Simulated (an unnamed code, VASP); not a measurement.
## Cross-check of TiS2 between VASP and the unnamed code

Aim: how closely do two programs agree when they are given the same cell, functional and k mesh? The cell is taken from a series of runs on this material, whose earlier steps may have relaxed, scaled, displaced or heated it; both programs get it as it stands.

Main program and level: unnamed code; plane waves, with VASP 6.6.1 beside it; PBE with D3(BJ).

## (1) Set-up

It takes space group P-3m1 (No. 164, trigonal). The conventional cell has a = 3.361 Å, b = 3.361 Å, c = 5.520 Å, α = 90.00°, β = 90.00°, γ = 120.00°. Nearest to Ti lie 6 S at 2.41 Å. S has 3 Ti at 2.41 Å nearest. Farther neighbours and most contacts between anions are not listed.

As a file:

```xyz
3
Lattice="3.3605 0.0000 0.0000 -1.6803 2.9103 0.0000 0.0000 0.0000 5.5201" Properties=species:S:1:pos:R:3 pbc="T T T"
Ti    0.0000    0.0000    0.0000
S     0.0000    1.9402    1.4279
S     1.6803    0.9701    4.0922
```

## (2) VASP: relaxation of cell and atoms, PBE with D3(BJ)

The relaxed volume is the usual yardstick between codes: in a stiff, nearly cubic crystal its relative difference is about their pressure difference at one cell divided by the bulk modulus.

Lines of VASP's logs that name or quote its potential files are left out.

INCAR

```
SYSTEM = TiS2
PREC = Accurate
ENCUT = 500
EDIFF = 1E-07
NELM = 120
ISMEAR = 1
SIGMA = 0.15
LREAL = .FALSE.
ALGO = Normal
GGA = PE
IVDW = 12
NBANDS = 18
LASPH = .TRUE.
LORBIT = 11
LWAVE = .FALSE.
LCHARG = .FALSE.
ISIF = 3
IBRION = 2
NSW = 80
EDIFFG = -0.005
GGA_COMPAT = .FALSE.
NELMIN = 4
KPAR = 2
```

POSCAR

```
TiS2
1.0
    3.3605460000      0.0000000000      0.0000000000
   -1.6802730000      2.9103180000      0.0000000000
    0.0000000000      0.0000000000      5.5201190000
Ti S
1 2
Direct
    0.0000000000      0.0000000000      0.0000000000
    0.3333333333      0.6666666667      0.2586701482
    0.6666666667      0.3333333333      0.7413298518
```

KPOINTS

```
Automatic mesh
0
Gamma
15 15 8
0 0 0
```

The projector-augmented-wave data sets are Ti_sv and S (PBE family, release 64).

The run is started by

```console
$ mpirun -np 2 vasp_std
```

Numbers of over 12 decimals in the logs are rounded to 6 here.

Log:

```text
[banner, memory and clock lines left out]
running    2 mpi-ranks, on    1 nodes
 distrk:  each k-point on    1 cores,    2 groups
 distr:  one band on    1 cores,    1 groups

 POSCAR found type information on POSCAR TiS
 POSCAR found :  2 types and       3 ions
 LDA part: xc-table for (Slater+PW92), standard interpolation
 POSCAR, INCAR and KPOINTS ok, starting setup
 FFT: planning ... GRIDC
 FFT: planning ... GRID_SOFT
 FFT: planning ... GRID
 WAVECAR not read
 entering main loop
       N       E                     dE             d eps       ncg     rms          rms(c)
DAV:   1     0.206678539782E+03    0.20668E+03   -0.11518E+04  6912   0.132E+03
DAV:   2    -0.214180168832E+01   -0.20882E+03   -0.20287E+03  7272   0.349E+02
DAV:   3    -0.226663895364E+02   -0.20525E+02   -0.19905E+02  9854   0.103E+02
DAV:   4    -0.234530593988E+02   -0.78667E+00   -0.78536E+00  9036   0.191E+01
DAV:   5    -0.234790687302E+02   -0.26009E-01   -0.26003E-01 10220   0.325E+00    0.149E+01
DAV:   6    -0.209548660662E+02    0.25242E+01   -0.30516E+01  8294   0.465E+01    0.108E+01
DAV:   7    -0.201429635327E+02    0.81190E+00   -0.16370E+01  8726   0.303E+01    0.613E+00
DAV:   8    -0.199314436948E+02    0.21152E+00   -0.29424E+00  8128   0.141E+01    0.270E+00
DAV:   9    -0.198757170279E+02    0.55727E-01   -0.41045E-01  8404   0.515E+00    0.676E-01
DAV:  10    -0.198759878179E+02   -0.27079E-03   -0.20217E-02  7960   0.118E+00    0.371E-01
DAV:  11    -0.198778261462E+02   -0.18383E-02   -0.12772E-02 10338   0.834E-01    0.373E-01
DAV:  12    -0.198759973564E+02    0.18288E-02   -0.77547E-03  9490   0.635E-01    0.830E-02
DAV:  13    -0.198760353855E+02   -0.38029E-04   -0.18984E-04  7732   0.107E-01    0.606E-02
DAV:  14    -0.198760082077E+02    0.27178E-04   -0.10305E-04  9168   0.688E-02    0.109E-02
DAV:  15    -0.198760085282E+02   -0.32058E-06   -0.31309E-06  7764   0.140E-02    0.918E-03
DAV:  16    -0.198760077204E+02    0.80790E-06   -0.51060E-06  9006   0.149E-02    0.238E-03
DAV:  17    -0.198760078125E+02   -0.92140E-07   -0.34294E-07  7624   0.503E-03
   1 F= -.21105484E+02 E0= -.21105813E+02  d E =-.211055E+02
[...]
2 F= -.21105497E+02 E0= -.21105824E+02  d E =-.126272E-04
[...]
3 F= -.21105498E+02 E0= -.21105825E+02  d E =-.134047E-04
 curvature:  -0.40 expect dE=-0.484E-05 dE for cont linesearch -0.740E-07
 trial: gam= 0.49388 g(F)=  0.697E-05 g(S)=  0.528E-05 ort =-0.235E-05 (trialstep = 0.968E+00)
 search vector abs. value=  0.171E-04
 bond charge predicted
       N       E                     dE             d eps       ncg     rms          rms(c)
DAV:   1    -0.198748021280E+02    0.14333E-03   -0.92217E-04  7282   0.329E-01    0.266E-02
DAV:   2    -0.198747938618E+02    0.82662E-05   -0.77677E-05  7506   0.602E-02    0.176E-02
DAV:   3    -0.198747920438E+02    0.18180E-05   -0.25543E-05  8670   0.433E-02    0.110E-02
DAV:   4    -0.198747898423E+02    0.22015E-05   -0.88197E-06  9036   0.210E-02    0.364E-03
DAV:   5    -0.198747898695E+02   -0.27194E-07   -0.86035E-07  9728   0.764E-03
   4 F= -.21105502E+02 E0= -.21105828E+02  d E =-.462353E-05
 trial-energy change:   -0.000005  1 .order   -0.000005   -0.000011   -0.000000
 step:   0.9904(harm=  0.9798)  dis= 0.00044  next Energy=   -21.105502 (dE=-0.463E-05)
 reached required accuracy - stopping structural energy minimisation
```

Parts of OUTCAR (step 2):

```text
ion  position               nearest neighbor table
   1  0.000  0.000  0.000-   2 2.41   3 2.41   3 2.41   2 2.41   3 2.41   2 2.41
   2  0.333  0.667  0.259-   1 2.41   1 2.41   1 2.41
   3  0.667  0.333  0.741-   1 2.41   1 2.41   1 2.41

  LATTYP: Found a hexagonal cell.
 ALAT       =     3.3605460000
 C/A-ratio  =     1.6426256329

 Subroutine GETGRP returns: Found 12 space group operations
 (whereof 12 operations were pure point group operations)

The static configuration has the point symmetry D_3d.

 Found    192 irreducible k-points:

   k-points           NKPTS =    192   k-points in BZ     NKDIM =    192   number of bands    NBANDS=     18

   dimension x,y,z NGX =    28 NGY =   28 NGZ =   40
   dimension x,y,z NGXF=    56 NGYF=   56 NGZF=   80

   ENCUT  =  500.0 eV  36.75 Ry    6.06 a.u.   6.13  6.13 10.06*2*pi/ulx,y,z

   NELECT =      24.0000    total number of electrons

 k-points in reciprocal lattice and weights: Automatic mesh
   0.00000000  0.00000000  0.00000000       0.001
   0.06666667  0.00000000  0.00000000       0.003
   0.13333333  0.00000000  0.00000000       0.003
   0.20000000  0.00000000  0.00000000       0.003
   0.26666667  0.00000000  0.00000000       0.003
   0.33333333  0.00000000  0.00000000       0.003
   0.40000000 -0.00000000  0.00000000       0.003
   0.46666667 -0.00000000  0.00000000       0.003
   0.06666667  0.06666667  0.00000000       0.003
[...]
0.33333333  0.26666667  0.50000000       0.007
   0.33333333  0.33333333  0.50000000       0.001

 Edisp (eV)   -1.23055

 average (electrostatic) potential at core
       1 -75.4914       2 -85.0790       3 -85.0790

 E-fermi :   6.1608

 k-point     1 :       0.0000    0.0000    0.0000
  band No.  band energies     occupation
    ...
      5      -7.8741      2.00000
      6      -5.9679      2.00000
      7       0.4633      2.00000
      8       3.3822      2.00000
      9       3.3822      2.00000
     10       6.3228     -0.06314
     11       6.3268     -0.06590
     12       6.3268     -0.06590
     13       6.7016     -0.00000
     14       6.7016     -0.00000
    ...

 k-point     2 :       0.0667    0.0000    0.0000
  band No.  band energies     occupation
    ...
      7       0.5325      2.00000
      8       3.2784      2.00000
      9       3.4015      2.00000
     10       5.7836      2.00217
     11       5.9962      2.06502
     12       6.2985     -0.02879
     13       6.8331     -0.00000
     14       7.0056     -0.00000
     15       7.1664     -0.00000
     16       9.5277      0.00000
    ...

 k-point     3 :       0.1333    0.0000    0.0000
  band No.  band energies     occupation
    ...
      8       3.0199      2.00000
      9       3.4527      2.00000
     10       4.8705      2.00000
     11       5.5537      2.00000
     12       6.1337      1.29993
     13       6.7876     -0.00000
     14       7.3575     -0.00000
     15       7.4234     -0.00000
     16       9.4500      0.00000
     17       9.6021      0.00000
    ...

 Edisp (eV)   -1.23071

  Total       0.00461     0.00461     0.00133     0.00000     0.00000     0.00000
  in kB       0.13688     0.13688     0.03939     0.00000     0.00000     0.00000
  external pressure =        0.10 kB  Pullay stress =        0.00 kB

  energy-cutoff  :      500.00
  volume of cell :       53.94
      direct lattice vectors                 reciprocal lattice vectors
     3.358544066  0.000000000  0.000000000     0.297748066  0.171904938  0.000000000
    -1.679272033  2.908584275  0.000000000    -0.000000000  0.343809876  0.000000000
     0.000000000 -0.000000000  5.521282259     0.000000000  0.000000000  0.181117348

 POSITION                                       TOTAL-FORCE (eV/Angst)
 -----------------------------------------------------------------------------------
      0.00000     -0.00000      5.52128         0.000000     -0.000000      0.000000
     -0.00000      1.93906      1.42868        -0.000000     -0.000000      0.001794
      1.67927      0.96953      4.09260         0.000000      0.000000     -0.001794
 -----------------------------------------------------------------------------------
    total drift:                               -0.000000     -0.000000      0.000000

  FREE ENERGIE OF THE ION-ELECTRON SYSTEM (eV)
  ---------------------------------------------------
  free  energy   TOTEN  =       -21.1055021497 eV

  energy  without entropy=      -21.1064797234  energy(sigma->0) =      -21.10582801

 reached required accuracy - stopping structural energy minimisation

 total charge
# of ion       s       p       d       tot
------------------------------------------
    1        2.192   6.201   1.832  10.225
    2        1.358   2.378   0.000   3.736
    3        1.358   2.378   0.000   3.736
--------------------------------------------------
tot          4.908  10.958   1.832  17.698

[... 3 further parts left out ...]
```

CONTCAR:

```
TiS2
   1.00000000000000
     3.3585440660846135    0.0000000000000000    0.0000000000000000
    -1.6792720330423068    2.9085842747417612    0.0000000000000000
     0.0000000000000000   -0.0000000000000000    5.5212822586202162
  Ti              S
     1     2
Direct
     0.0000000000000000    0.0000000000000000    1.0000000000000000
     0.3333333332999970    0.6666666667000030    0.2587583661350412
     0.6666666667000030    0.3333333332999970    0.7412416338649589
```

This run has no spin polarisation, so a moment on Ti, if there is one, isn't seen. The run keeps the 12 symmetry operations of its start, so it cannot find a distortion of lower symmetry.

## (3) the unnamed code: relaxation of cell and atoms, PBE with D3(BJ)

The unnamed code runs on its default PAW (the set named soft_2) files.

The same cell, functional, mesh and smearing now go to the unnamed code, which takes its cutoff from its data sets.

input.yaml

```yaml
crystal:
  lattice:
    - [3.360546328, 0.0, 0.0]
    - [-1.680273164, 2.9103184907, 0.0]
    - [0.0, 0.0, 5.5201190507]
  atoms:
    - { symbol: Ti, position: [0.0, 0.0, 0.0] }
    - { symbol: S, position: [0.3333333333, 0.6666666667, 0.2586701518] }
    - { symbol: S, position: [0.6666666667, 0.3333333333, 0.7413298482] }
kpoints:
  mp_grid: { grid: [15, 15, 8] }
hamiltonian:
  xc: pbe
  dispersion: d3bj
scf:
  occupations: { method: methfessel_paxton, width: 0.15 }
output:
  forces: true
  stress: true
  eigenvalues: true
relax:
  adjacent_minimum: "off"
  f_tol: 0.001
  max_steps: 60
  cell: { stress_tol: 0.01 }
```

The run is started by

```console
$ dft run input.yaml --threads 4 --pin off --max-ram 7168MiB --backend cpu --events-out ev --progress --plain --runs-dir out
```

Log:

```text
Engine: dft, aarch64-unknown-linux-gnu
Pseudopotentials: kind: paw
Pseudopotential: Ti, paw, valence charge 12, recommended cutoff 420 eV (normal), Ti.paw
Pseudopotential: S, paw, valence charge 6, recommended cutoff 420 eV (normal), S.paw
Functional definition: PBE
  parameter kappa = 0.804
  parameter beta = 0.066725
  exchange = pbe_x(kappa = kappa, mu = beta*pi^2/3)
  correlation = pbe_c(beta = beta)
Crystal: 3 atoms, lattice volume = 53.988 Å³
Basis set: ecut = 420 eV, 1099 PW (Γ), exchange–correlation on 48×48×80 points (8 copies of the dense FFT grid, shifted against one another)
Bands: 16, of which v1, the nominal top of the filled ones, is band 12 counted from 1 (11 counted from 0)
Symmetry: 12 space group operations
Space group: P-3m1 (ITA 164), of the structure as read, at distance tolerance 3.8e-5 Å
k-points: 192 of 1800
Non-local potential: Ti, projectors of the file, l = 0: 3, l = 1: 2, l = 2: 3, l = 3: 1
Non-local potential: S, projectors of the file, l = 0: 2, l = 1: 2, l = 2: 2
PAW form: soft (Blöchl's): semilocal exchange-correlation on the pseudo side does not see the compensation charge
PAW one-centre angular grid: Ti, 590 points (default); XC on 64 Gauss nodes
PAW one-centre angular grid: S, 110 points (default); XC on 64 Gauss nodes
Initial density: superposition of atomic densities (neutral atoms: chi_scale 0, normalization atom), corrected by the library's trained network
Initial wavefunctions: pseudopotential atomic-orbital guess
Functional: x = pbe(κ = 0.804, μ = 0.219515), c = pbe(β = 0.066725)
SCF iter   1: F=—  HF=-4308.844393 eV  |F-HF|=—  |Δ(HF+E_count)|=         —  Δρ=3.93e-3  dr2=1.57e-2  ethr=1.77e-3  ⟨swp⟩=5.0  Hψ=15855  notcnv=0
preconditioner: auto → Kerker (q_TF=auto, 2.383 Å⁻¹)  [metal: Δε(μ)=0.026 eV  Ē_g=7.213 eV  σ=0.150 eV  W_gap=0.15  n_scr=10 (ndim 8)  ℏωp=20.2 eV  f_vac=0.004  D(μ)=0.39/eV (n_scr^D=2)]
SCF iter   2: F=—  HF=-4308.842656 eV  |F-HF|=—  |Δ(HF+E_count)|=   1.74e-3  S|Δr|=    0.00e0  Δρ=1.91e-3  dr2=4.07e-3  ethr=6.56e-5  ⟨swp⟩=1.0  Hψ=4609  notcnv=0
SCF iter   3: F=—  HF=-4308.842485 eV  |F-HF|=—  |Δ(HF+E_count)|=   1.71e-4  S|Δr|=    0.00e0  Δρ=2.47e-4  dr2=1.14e-4  ethr=1.70e-5  ⟨swp⟩=1.7  Hψ=3226  notcnv=0
SCF iter   4: F=—  HF=-4308.842477 eV  |F-HF|=—  |Δ(HF+E_count)|=   8.41e-6  S|Δr|=    0.00e0  Δρ=9.08e-5  dr2=6.61e-6  ethr=4.73e-7  ⟨swp⟩=2.3  Hψ=4092  notcnv=0
SCF iter   5: F=—  HF=-4308.842363 eV  |F-HF|=—  |Δ(HF+E_count)|=   1.14e-4  S|Δr|=    0.00e0  Δρ=2.30e-5  dr2=6.38e-7  ethr=2.75e-8  ⟨swp⟩=2.0  Hψ=4210  notcnv=0
SCF iter   6: F=-4308.842363 eV  HF=-4308.842363 eV  |F-HF|=1.61e-8  |Δ(HF+E_count)|=   2.54e-7  S|Δr|=    0.00e0  Δρ=5.55e-6  dr2=2.67e-8  ethr=4.17e-10  ⟨swp⟩=5.5  Hψ=11710  notcnv=0
SCF 1 converged in 6 iterations: F = -4308.842363 eV  dr2 = 2.67e-8
  greatest PAW one-centre occupation: 0.999 electrons in one spin orbital (limit 2), on the Ti atom at site 0 (counted from 0), in its partial waves of l = 0
relax step   1: F+E_penalty+E_count = -4308.84236309 eV  Δ(F+E_penalty+E_count) = +0.000e0 eV  max|allowed force component| = 1.912e-3 eV/Å  Δτ_max = 0.0000 Å  P = +0.008 GPa  Ω = 53.988 Å³  (6 SCF iters, dr2 threshold 1.00e-7 eV, accepted)
[...]
relax step   2: F+E_penalty+E_count = -4308.84236103 eV  Δ(F+E_penalty+E_count) = +2.061e-6 eV  max|allowed force component| = 2.922e-3 eV/Å  Δτ_max = 0.0009 Å  P = +0.001 GPa  Ω = 54.022 Å³  energy of the carried Pulay correction = -2.062e-6 eV  (6 SCF iters, dr2 threshold 4.06e-10 eV, accepted)
[...]
relax step   3: F+E_penalty+E_count = -4308.84236319 eV  Δ(F+E_penalty+E_count) = -2.167e-6 eV  max|allowed force component| = 1.536e-4 eV/Å  Δτ_max = 0.0004 Å  P = +0.001 GPa  Ω = 54.007 Å³  energy of the carried Pulay correction = -1.139e-6 eV  (5 SCF iters, dr2 threshold 5.34e-10 eV, accepted)
[...]
relax step   4: F+E_penalty+E_count = -4308.84236431 eV  Δ(F+E_penalty+E_count) = -1.115e-6 eV  max|allowed force component| = 1.549e-4 eV/Å  Δτ_max = 0.0000 Å  P = +0.001 GPa  Ω = 54.007 Å³  stress off target by 2.00e-3 GPa  SCF on the basis re-selected at this cell (its energy is not comparable with the rows above)  (5 SCF iters)
basis re-selected at this cell: Δ(F+E_penalty+E_count) = -1.115e-6 eV, ΔP = -0.000 GPa vs the last step (what re-selecting the basis moved, of the pressure what is left beyond the Pulay correction that the steps carried, after the strain that the cell walked since its last selection, with what the two solves' SCF thresholds leave and, on support functions, any second-order correction that the steps lacked; it is no m [...]
SCF converged after 5 iterations
Stability not checked: this state was not tested for a lower state beside it, because cold or Methfessel-Paxton smearing, or corrected tetrahedra, fill the levels in a way that the test cannot read (fill_not_monotonic; see scf.lower_state_search)
Free energy (F): -4308.842364 eV
Harris-Foulkes:  -4308.842364 eV  (|F-HF|=9.09e-13)
Internal energy: -4308.843349 eV  (E = F + TS)
E sigma→0 (E₀):  -4308.842611 eV
Entropy (-TS):   0.000985 eV (0.328 meV/atom)
Fermi energy:    8.671470 eV
--- Per-component energies (eV) ---
  E_band       = -194.970576
  E_kinetic    = 487.159099
  E_local      = -1473.840368  (includes V_loc(G=0)·N_el)
  E_nonlocal   = 62.924280
  E_hartree    = 603.198115
  E_xc         = -293.157955
  E_vxc        = -298.795307  (∫ρ·V_xc dr)
  E_paw        = -2247.005315  (= ΣΔE_a)
  E_vpaw       = -178.814642  (= ΣTr[D̂ρ^β])
  E_aug_tail   = 0.000137  (compensation charges beyond the density's cutoff)
  E_ewald      = -1446.892030
  E_disp       = -1.229312  (pairwise vdW)
  E_smearing   = 0.000985  (= −TS)
  E_closure    = 0.000000  (closes the sum)
  Σ components = -4308.842364   (vs F -4308.842364, Δ=0.00e0)
--- Forces (eV/Å), atoms counted from 1 ---
  atom   1  Ti     0.00000000    -0.00000000     0.00000000
  atom   2  S      0.00000000    -0.00000000     0.00015493
  atom   3  S     -0.00000000     0.00000000    -0.00015493
  max |Σ_I F_I| component: 4.63e-18 eV/Å
--- Stress (GPa, compression-positive) ---
        0.000887       0.000000      -0.000000
        0.000000       0.000887       0.000000
       -0.000000       0.000000       0.002000
  P = ⅓ Tr σ = 0.0013 GPa (0.013 kbar)
--- Band table (eV; the first three rows and the last of 192) ---
  k-point 0: bands = [... 8 lower, 5.8771, 8.8249, 8.8249, 8.8339, 9.2060, 9.2060, 9.5474, 12.1381]
  k-point 1: bands = [... 8 lower, 5.8864, 8.3441, 8.7842, 8.7842, 9.2030, 9.2030, 9.8131, 12.2010]
  k-point 2: bands = [... 8 lower, 5.9093, 7.4766, 8.6906, 8.6906, 9.1940, 9.1940, 10.0835, 12.3528]
  k-point 191: bands = [... 8 lower, 4.8012, 5.3819, 6.4346, 6.4346, 9.9648, 10.1650, 10.1650, 12.5413]
--- Relaxed structure (3 steps of the walk, 3 accepted, 1 SCFs on fresh bases) ---
  F+E_penalty+E_count = -4308.84236431 eV   max|allowed force component| = 1.549e-4 eV/Å   (the final SCF, on the basis selected at the relaxed cell)
  cell:  # Å, volume = 54.0067 Å³
    - [3.360889, 0, 0]
    - [-1.680444, 2.910615, 0]
    - [0, 0, 5.520882]
  atoms:
    - { symbol: Ti, position: [0, 0, 0.0] }
    - { symbol: S, position: [0.333333, 0.666667, 0.258589] }
    - { symbol: S, position: [0.666667, 0.333333, 0.741411] }
```

Run time: 17 s. Hardware: 4 threads of Arm Neoverse N1, shared host; peak memory 0.47 GiB.

The column dr2 measures how far the density is from self-consistency, as an energy; F and HF (Harris–Foulkes) agree once it is small.

## (4) Side by side

Known differences besides the potentials themselves: the cutoff is 420 eV in the unnamed code and 500 eV in VASP; the unnamed code adds a Pulay correction to the stress that steers its cell, VASP none. Total energies have different zeros and are not compared.

The two programs side by side:

```
                                         quantity  unnamed  VASP  difference
                                      volume (Å³)   54.01  53.94     +0.13 %
edge a after relaxation, in the typed setting (Å)   3.361  3.358     +0.07 %
edge c after relaxation, in the typed setting (Å)   5.521  5.521     -0.01 %
```

## (5) Results

```json
{"difference in volume (relaxation of cell and atoms, PBE with D3(BJ))": "0.13 %"}
```

**Reading.** The difference in volume is 0.13 % (relaxation of cell and atoms, PBE with D3(BJ)), within the 1.2 % picked in this series as the mark of a large difference, as far as the stopping tolerances let one tell. How closely two codes agree says nothing of how well the functional describes the real material.

[Lines on the potential files, build, host, timing and source positions are cut from VASP's logs without a mark.]

[Logs are printed without paths, hosts, clocks, repeated set-up lines and the standing remarks that a program may print on its own settings, such as how far it seeks lower states.]

[Hosts, paths, dates, database ids (printed as entryN), source tags and the programs' standing remarks are cut or masked in the printed files.]

[VASP runs that did not converge can be left out without a line of their own.]
